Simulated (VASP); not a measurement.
# InAg3 (P4/mmm) in VASP: a series of runs, part 2 of 2

VASP 6.6.1. The steps go on from the part before.

## Step 4: Single point, PBEsol (zz strain of +1 %)

INCAR

```
SYSTEM = InAg3
PREC = Accurate
ENCUT = 520
EDIFF = 1E-6
ISMEAR = -1
SIGMA = 0.05
LREAL = .FALSE.
LASPH = .TRUE.
NELM = 60
ALGO = Normal
ISIF = 2
LWAVE = .FALSE.
LCHARG = .TRUE.
GGA = PS
LELF = .TRUE.
LVHAR = .TRUE.
NBANDS = 31
```

KPOINTS

```
regular mesh
0
G
  9 9 9
  0 0 0
```

POSCAR

```
InAg3
1.0
    4.1440000000      0.0000000000      0.0000000000
    0.0000000000      4.1440000000      0.0000000000
    0.0000000000      0.0000000000      4.1854400000
In Ag
1 3
Direct
    0.0000000000      0.0000000000      0.0000000000
    0.0000000000      0.5000000000      0.5000000000
    0.5000000000      0.0000000000      0.5000000000
    0.5000000000      0.5000000000      0.0000000000
```

Potentials or basis: VASP PAW PBE potentials, release 64 (In_d, Ag).

Launch:

```
> cat potpaw_PBE.64/In_d/POTCAR potpaw_PBE.64/Ag/POTCAR > POTCAR
> mpirun -np 1 vasp_std > vasp.out
```

OUTCAR:

```text
SYSTEM = InAg3
   PREC = Accurate
   ENCUT = 520
   EDIFF = 1E-6
   ISMEAR = -1
   LREAL = .FALSE.
   LASPH = .TRUE.
   NELM = 60
   ISIF = 2
   GGA = PS

 ion  position               nearest neighbor table
   1  0.000  0.000  0.000-   4 2.93   4 2.93   4 2.93   4 2.93   3 2.94   2 2.94   3 2.94   2 2.94
                             3 2.94   2 2.94   3 2.94   2 2.94
   2  0.000  0.500  0.500-   3 2.93   3 2.93   3 2.93   3 2.93   4 2.94   1 2.94   1 2.94   1 2.94
                             4 2.94   4 2.94   4 2.94   1 2.94
   3  0.500  0.000  0.500-   2 2.93   2 2.93   2 2.93   2 2.93   4 2.94   1 2.94   4 2.94   4 2.94
                             1 2.94   4 2.94   1 2.94   1 2.94
   4  0.500  0.500  0.000-   1 2.93   1 2.93   1 2.93   1 2.93   3 2.94   2 2.94   3 2.94   3 2.94
                             3 2.94   2 2.94   2 2.94   2 2.94

  LATTYP: Found a simple tetragonal cell.
 ALAT       =     4.1440000000
 C/A-ratio  =     1.0100000000

  Lattice vectors:

 A1 = (   4.1440000000,   0.0000000000,   0.0000000000)
 A2 = (   0.0000000000,   4.1440000000,   0.0000000000)
 A3 = (   0.0000000000,   0.0000000000,   4.1854400000)

Analysis of symmetry for initial positions (statically):
[... 178 lines left out ...]

 val. band max:        9.0929972943   @ k =   0.4444   0.1111   0.3333
 cond. band min:       9.1112919556   @ k =   0.4444   0.2222   0.3333
 fundamental gap:      0.0182946613
 Fermi energy:         9.0935075491

 k-point     1 :       0.0000    0.0000    0.0000
  band No.  band energies     occupation
      1      -5.6639      2.00000
      2      -5.6595      2.00000
      3      -5.6297      2.00000
      4      -5.6229      2.00000
      5      -5.6229      2.00000
      6      -0.3499      2.00000
[... 805 lines left out ...]
     30      16.8858      0.00000
     31      18.1778      0.00000

 [... further k-points ...]

------------------------ aborting loop because EDIFF is reached ----------------------------------------

  FORCE on cell =-STRESS in cart. coord.  units (eV):
  Direction    XX          YY          ZZ          XY          YZ          ZX
  --------------------------------------------------------------------------------------
  -------------------------------------------------------------------------------------
  Total       -0.6335930     -0.6335930     -0.5229015      0.0000000      0.0000000      0.0000000
  in kB      -14.1234355    -14.1234355    -11.6560093      0.0000000      0.0000000      0.0000000
  external PRESSURE =     -13.3009601 kB  Pullay stress =       0.0000000 kB

 VOLUME and BASIS-vectors are now :
 -----------------------------------------------------------------------------
  energy-cutoff  :      520.00
  volume of cell :       71.88
      direct lattice vectors                 reciprocal lattice vectors
     4.144000000  0.000000000  0.000000000     0.241312741  0.000000000  0.000000000
     0.000000000  4.144000000  0.000000000     0.000000000  0.241312741  0.000000000
     0.000000000  0.000000000  4.185440000     0.000000000  0.000000000  0.238923506

 POSITION                                       TOTAL-FORCE (eV/Angst)
 -----------------------------------------------------------------------------------
      0.00000      0.00000      0.00000         0.000000      0.000000      0.000000
      0.00000      2.07200      2.09272         0.000000      0.000000      0.000000
      2.07200      0.00000      2.09272         0.000000      0.000000      0.000000
      2.07200      2.07200      0.00000         0.000000      0.000000      0.000000
 -----------------------------------------------------------------------------------
    total drift:                                0.000000     -0.000000     -0.000000

  FREE ENERGIE OF THE ION-ELECTRON SYSTEM (eV)
  ---------------------------------------------------
  free  energy   TOTEN  =       -13.1232055602 eV

  energy  without entropy=      -13.1048084148  energy(sigma->0) =      -13.11400699
```

stdout:

```text
POSCAR found type information on POSCAR InAg
 POSCAR found :  2 types and       4 ions
 scaLAPACK will be used
 -----------------------------------------------------------------------------
|                                                                             |
|                                                                             |
|     You enforced a specific xc type in the INCAR file but a different       |
|     I HOPE YOU KNOW WHAT YOU ARE DOING!                                     |
|                                                                             |
 -----------------------------------------------------------------------------

 LDA part: xc-table for (Slater+PW92), standard interpolation
 POSCAR, INCAR and KPOINTS ok, starting setup
 FFT: planning ... GRIDC
 FFT: planning ... GRID_SOFT
 FFT: planning ... GRID
 WAVECAR not read
 entering main loop
```

Run time: 67 s. Hardware: 1 thread of Intel Xeon Platinum 8488C (Sapphire Rapids), shared host; peak memory 0.27 GiB.

What came out:

```yaml
Free_energy: -13.1232 eV
Pressure: -1.3 GPa
Band_gap_on_the_k_mesh: zero (bands 23 and 24 overlap by 4.10 eV)
```

Caveat: the cell differs from its parent crystal (zz strain of +1 %); the PAW data sets were made with another functional, which shifts forces and pressure a little; spin-orbit coupling is left out, which moves the levels of the heavy elements.

## Step 5: The runs side by side

```tsv
cell	gap on the mesh (eV)	pressure (GPa)
a = 4.144, b = 4.144, c = 4.061 Å, 4 atoms	none	1.8
a = 4.144, b = 4.144, c = 4.103 Å, 4 atoms	none	0.7
a = 4.144, b = 4.144, c = 4.185 Å, 4 atoms	none	-1.3
```

Alike in all rows: task single point; level PBEsol; potentials or basis VASP PAW PBE potentials, release 64 (In_d, Ag); no spin polarisation; k mesh 9 × 9 × 9; cutoff (eV) 520; smearing fermi-dirac 0.05 eV.

Caveats: the PAW data sets were made with another functional, which shifts forces and pressure a little; spin-orbit coupling is left out, which moves the levels of the heavy elements.

Total energies depend on the potentials used, so only differences within one code and one set of settings carry meaning.

The gap in the log of VASP goes by the Fermi energy; the results here count the filled bands.